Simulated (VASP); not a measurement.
# YMg3 (P-6m2) in VASP: notebook

One crystal, YMg3, is run at these levels: PBEsol; tasks: single point.

Program: VASP 6.6.1. These are calculated values, not measurements. Logs are shortened: lines on timing, memory, paths and dates and some standing lists are left out, and cuts for length are marked.

### 1 The structure

Symmetry: P-6m2, No. 187, hexagonal system. The conventional cell has a = 3.308 Å, b = 3.308 Å, c = 10.932 Å, α = 90.00°, β = 90.00°, γ = 120.00°. Y (site symmetry -6m2) has 6 Y at 3.31 Å and 6 Mg at 3.41 Å as nearest neighbours. Mg (site symmetry -6m2) has 12 Mg at 3.26 to 3.31 Å as nearest neighbours. Mg (site symmetry 3m) is surrounded by 9 Mg at 3.26 to 3.31 Å and 3 Y at 3.41 Å.

The cell comes from a database or a generator and needn't be the stable form of this composition.

### 2 Single point, PBEsol

Input file INCAR:

```
SYSTEM = YMg3
ALGO = Normal
EDIFF = 1E-6
ENCUT = 520
GGA = PS
ISIF = 2
ISMEAR = 1
LASPH = .True.
LCHARG = .False.
LREAL = .False.
LWAVE = .False.
NBANDS = 16
NELM = 80
PREC = Accurate
SIGMA = 0.1
```

Input file KPOINTS:

```
k-points
0
Gamma
  7 7 2
  0 0 0
```

Input file POSCAR:

```
YMg3
1.0
    3.3079852100      0.0000000000      0.0000000000
   -1.6539926100      2.8647992300      0.0000000000
    0.0000000000      0.0000000000     10.9322850000
Y Mg
1 3
Direct
    0.6666666667      0.3333333333      0.5000000000
    0.6666666667      0.3333333333      0.0000000000
    0.3333333333      0.6666666667      0.2421180000
    0.3333333333      0.6666666667      0.7578820000
```

Potentials or basis: VASP PAW PBE potentials, release 64 (Y_sv, Mg).

The run is started by

```
$ cat potpaw_PBE.64/Y_sv/POTCAR potpaw_PBE.64/Mg/POTCAR > POTCAR
$ mpirun -np 1 vasp_std > vasp.out
```

OUTCAR:

```text
SYSTEM = YMg3
   EDIFF = 1E-6
   ENCUT = 520
   GGA = PS
   ISIF = 2
   ISMEAR = 1
   LASPH = .True.
   LREAL = .False.
   NELM = 80
   PREC = Accurate

 ion  position               nearest neighbor table
   1  0.667  0.333  0.500-   3 3.41   4 3.41   3 3.41   4 3.41   3 3.41   4 3.41
   2  0.667  0.333  0.000-   3 3.26   4 3.26   3 3.26   4 3.26   3 3.26   4 3.26
   3  0.333  0.667  0.242-   2 3.26   2 3.26   2 3.26   1 3.41   1 3.41   1 3.41
   4  0.333  0.667  0.758-   2 3.26   2 3.26   2 3.26   1 3.41   1 3.41   1 3.41

  LATTYP: Found a hexagonal cell.
 ALAT       =     3.3079852100
 C/A-ratio  =     3.3048167709

  Lattice vectors:

 A1 = (   3.3079852100,   0.0000000000,   0.0000000000)
 A2 = (  -1.6539926100,   2.8647992300,   0.0000000000)
 A3 = (   0.0000000000,   0.0000000000,  10.9322850000)

Analysis of symmetry for initial positions (statically):
=====================================================================
 Subroutine PRICEL returns:
 Original cell was already a primitive cell.

 Routine SETGRP: Setting up the symmetry group for a
 hexagonal supercell.

 Subroutine GETGRP returns: Found 12 space group operations
 (whereof 12 operations were pure point group operations)
 out of a pool of 24 trial point group operations.

The static configuration has the point symmetry D_3h.

Analysis of symmetry for dynamics (positions and initial velocities):
=====================================================================
 Subroutine PRICEL returns:
 Original cell was already a primitive cell.

 Routine SETGRP: Setting up the symmetry group for a
 hexagonal supercell.

 Subroutine GETGRP returns: Found 12 space group operations
 (whereof 12 operations were pure point group operations)
 out of a pool of 24 trial point group operations.

The dynamic configuration has the point symmetry D_3h.

 Subroutine INISYM returns: Found 12 space group operations
 (whereof 12 operations are pure point group operations),
 and found     1 'primitive' translations

----------------------------------------------------------------------------------------

                                     Primitive cell

  volume of cell :     103.6021

  direct lattice vectors                    reciprocal lattice vectors
     3.307985210  0.000000000  0.000000000     0.302298812  0.174532301  0.000000000
    -1.653992610  2.864799230  0.000000000     0.000000000  0.349064601  0.000000000
[... 82 lines left out ...]
   EDIFFG = 0.1E-04   stopping-criterion for IOM
   NSW    =      0    number of steps for IOM
   IBRION =     -1    ionic relax: 0-MD 1-quasi-New 2-CG
   NFREE  =      0    steps in history (QN), initial steepest desc. (CG)
   ISIF   =      2    stress and relaxation
   ISYM   =      2    0-nonsym 1-usesym 2-fastsym
   POTIM  = 0.5000    time-step for ionic-motion
   TEBEG  =    0.0;   TEEND  =   0.0 temperature during run
   PSTRESS=    0.0 pullay stress
   NELECT =      17.0000    total number of electrons
   NUPDOWN=      -1.0000    fix difference up-down
   EMIN   =  10.00;   EMAX   =-10.00  energy-range for DOS
   EFERMI =   0.00;   METHOD = LEGACY
   ISMEAR =     1;   SIGMA  =   0.10  broadening in eV -4-tet -1-fermi 0-gaus
   EFERMI_NEDOS =   21; number of points for ismear=-14 and -15
   IALGO  =     38    algorithm
   IMIX   =      4    mixing-type and parameters
     AMIX     =   0.40;   BMIX     =  1.00
     AMIX_MAG =   1.60;   BMIX_MAG =  1.00
  volume/ion in A,a.u.               =      25.90       174.79
  Fermi-wavevector in a.u.,A,eV,Ry     =   0.896262  1.693689 10.929360  0.803285
  Thomas-Fermi vector in A             =   2.018698
   LORBIT       =      0    0 simple, 1 ext, 2 COOP (PROOUT), +10 PAW based schemes
   GGA     = PS    functional components
   LHFCALC =     F    Hartree Fock is set to
   AEXX    =    0.0000 exact exchange contribution
   IVDW    =     0    specifies the selected vdW correction
   LEPSILON=     F    determine dielectric tensor
   LRPA    =     F    only Hartree local field effects (RPA)
 non-spin polarized calculation
 Methfessel and Paxton  Order N= 1 SIGMA  =   0.10
  energy-cutoff  :      520.00
  volume of cell :      103.60
 maximum number of plane-waves:      2808
 NGX is ok and might be reduce to    28
   NGX = 13   NGY = 13   NGZ = 41

 number of electron      17.0000000 magnetization

 Free energy of the ion-electron system (eV)
  ---------------------------------------------------
  ext. energy  EPLUGINS =         0.00000000
  ---------------------------------------------------
  free energy    TOTEN  =       -11.91159927 eV

  energy without entropy =      -11.90718447  energy(sigma->0) =      -11.91012767

 E-fermi :   2.3803     XC(G=0):  -8.7703

 val. band max:        2.3531840942   @ k =   0.2857   0.1429   0.0000
 cond. band min:       2.3874531220   @ k =   0.4286  -0.0000   0.0000
 fundamental gap:      0.0342690278
 Fermi energy:         2.3802995362

 k-point     1 :       0.0000    0.0000    0.0000
  band No.  band energies     occupation
      1     -39.9220      2.00000
      2     -19.9959      2.00000
      3     -19.4904      2.00000
      4     -19.4904      2.00000
      5      -3.7364      2.00000
      6      -2.4384      2.00000
[... 281 lines left out ...]
      3     -19.9883      2.00000
      4     -19.8294      2.00000
      5       0.6574      2.00000
      6       1.2981      2.00000
[... 8 lines left out ...]
     15       5.4196      0.00000
     16       5.6106      0.00000

------------------------ aborting loop because EDIFF is reached ----------------------------------------

  FORCE on cell =-STRESS in cart. coord.  units (eV):
  Direction    XX          YY          ZZ          XY          YZ          ZX
  --------------------------------------------------------------------------------------
  -------------------------------------------------------------------------------------
  Total       -0.9112416     -0.9112416     -0.7456365      0.0000000     -0.0000000      0.0000000
  in kB      -14.0920904    -14.0920905    -11.5310556      0.0000000     -0.0000000      0.0000000
  external PRESSURE =     -13.2384122 kB  Pullay stress =       0.0000000 kB

 VOLUME and BASIS-vectors are now :
 -----------------------------------------------------------------------------
  energy-cutoff  :      520.00
  volume of cell :      103.60
      direct lattice vectors                 reciprocal lattice vectors
     3.307985210  0.000000000  0.000000000     0.302298812  0.174532301  0.000000000
    -1.653992610  2.864799230  0.000000000     0.000000000  0.349064601  0.000000000
     0.000000000  0.000000000 10.932285000     0.000000000  0.000000000  0.091472185

 POSITION                                       TOTAL-FORCE (eV/Angst)
 -----------------------------------------------------------------------------------
      1.65399      0.95493      5.46614        -0.000000      0.000000      0.000000
      1.65399      0.95493      0.00000         0.000000     -0.000000      0.000000
     -0.00000      1.90987      2.64690         0.000000      0.000000     -0.085457
     -0.00000      1.90987      8.28538         0.000000      0.000000      0.085457
 -----------------------------------------------------------------------------------
    total drift:                               -0.000000      0.000000      0.000000

  FREE ENERGIE OF THE ION-ELECTRON SYSTEM (eV)
  ---------------------------------------------------
  free  energy   TOTEN  =       -11.9115992747 eV

  energy  without entropy=      -11.9071844685  energy(sigma->0) =      -11.91012767
```

OSZICAR:

```text
N       E                     dE             d eps       ncg     rms          rms(c)
DAV:   1     0.463739093971E+02    0.46374E+02   -0.67530E+03   512   0.843E+02
DAV:   2    -0.815229832827E+01   -0.54526E+02   -0.51256E+02   696   0.179E+02
DAV:   3    -0.124138650179E+02   -0.42616E+01   -0.41990E+01   840   0.306E+01
DAV:   4    -0.125372733593E+02   -0.12341E+00   -0.12336E+00   632   0.517E+00
DAV:   5    -0.125417349337E+02   -0.44616E-02   -0.44611E-02   776   0.790E-01    0.296E+01
DAV:   6    -0.120636761979E+02    0.47806E+00   -0.14043E+00   624   0.501E+00    0.946E+00
DAV:   7    -0.120202172072E+02    0.43459E-01   -0.68846E-01   640   0.385E+00    0.104E+01
DAV:   8    -0.119249024748E+02    0.95315E-01   -0.47032E-01   616   0.246E+00    0.156E+00
DAV:   9    -0.119200790162E+02    0.48235E-02   -0.99941E-02   608   0.126E+00    0.602E-01
DAV:  10    -0.119115288956E+02    0.85501E-02   -0.25144E-02   648   0.547E-01    0.165E-01
DAV:  11    -0.119116269011E+02   -0.98006E-04   -0.12858E-03   632   0.176E-01    0.691E-02
DAV:  12    -0.119116026758E+02    0.24225E-04   -0.13968E-04   616   0.631E-02    0.177E-02
DAV:  13    -0.119115999312E+02    0.27445E-05   -0.13521E-05   592   0.212E-02    0.128E-02
DAV:  14    -0.119115992747E+02    0.65658E-06   -0.15787E-06   472   0.646E-03
   1 F= -.11911599E+02 E0= -.11910128E+02  d E =-.441481E-02
```

Run time: 41 s. Hardware: 1 thread of Intel Xeon 6975P-C, shared host; peak memory 0.26 GiB.

What came out:

| Item | Value |
| --- | --- |
| Free energy | -11.9116 eV |
| Pressure | -1.3 GPa |
| Largest force | 0.085 eV/Å |
| Band gap on the k mesh | none (metal or under the smearing width) |

Forces in eV/Å, atoms in the order of the input:
```
Y    0.000  0.000  0.000
Mg   0.000  0.000  0.000
Mg   0.000  0.000 -0.085
Mg   0.000  0.000  0.085
```

Caveat: the PAW data sets were made with another functional, which shifts forces and pressure a little.

### 3 Single point, PBEsol

Input file INCAR:

```
  PREC = Accurate
  ENCUT = 520
  EDIFF = 1E-7
  ISMEAR = 1
  SIGMA = 0.1
  LREAL = False
  LASPH = True
  NELM = 80
  ALGO = Normal
  ISIF = 2
  LWAVE = False
  LCHARG = False
  GGA = PS
  NBANDS = 16
```

Input file KPOINTS:

```
Automatic mesh
0
Gamma
  7 7 2
```

POSCAR is that of step 2.

Potentials or basis: VASP PAW PBE potentials, release 64 (Y_sv, Mg).

The run is started by

```
$ cat potpaw_PBE.64/Y_sv/POTCAR potpaw_PBE.64/Mg/POTCAR > POTCAR
$ mpirun -np 1 vasp_std > vasp.out
```

Run time: 47 s. Hardware: 1 thread of Intel Xeon 6975P-C, shared host; peak memory 0.25 GiB.

It converged, with:

* Free energy: -11.9116 eV
* Pressure: -1.3 GPa
* Largest force: 0.086 eV/Å
* Band gap on the k mesh: none (metal or under the smearing width)

Forces on the atoms (eV/Å):
```
Y    0.000  0.000  0.000
Mg   0.000  0.000  0.000
Mg   0.000  0.000 -0.086
Mg   0.000  0.000  0.086
```

Stress tensor (GPa, compression positive):
```
-1.40  0.00  0.00
 0.00 -1.40  0.00
 0.00  0.00 -1.15
```

Levels at points of the mesh, in eV from the Fermi level:
| k point | band 5 | band 6 | band 7 | band 8 | band 9 | band 10 | band 11 | band 12 | band 13 | band 14 |
| --- | --- | --- | --- | --- | --- | --- | --- | --- | --- | --- |
| (0.00, 0.00, 0.00) | -6.12 | -4.82 | -4.35 | -1.61 | -0.83 | 1.97 | 2.30 | 2.30 | 4.74 | 4.74 |
| (0.00, 0.00, 0.50) | -5.96 | -5.43 | -3.02 | -3.01 | -0.29 | 2.17 | 2.30 | 2.30 | 4.74 | 4.74 |

Caveat: the PAW data sets were made with another functional, which shifts forces and pressure a little.
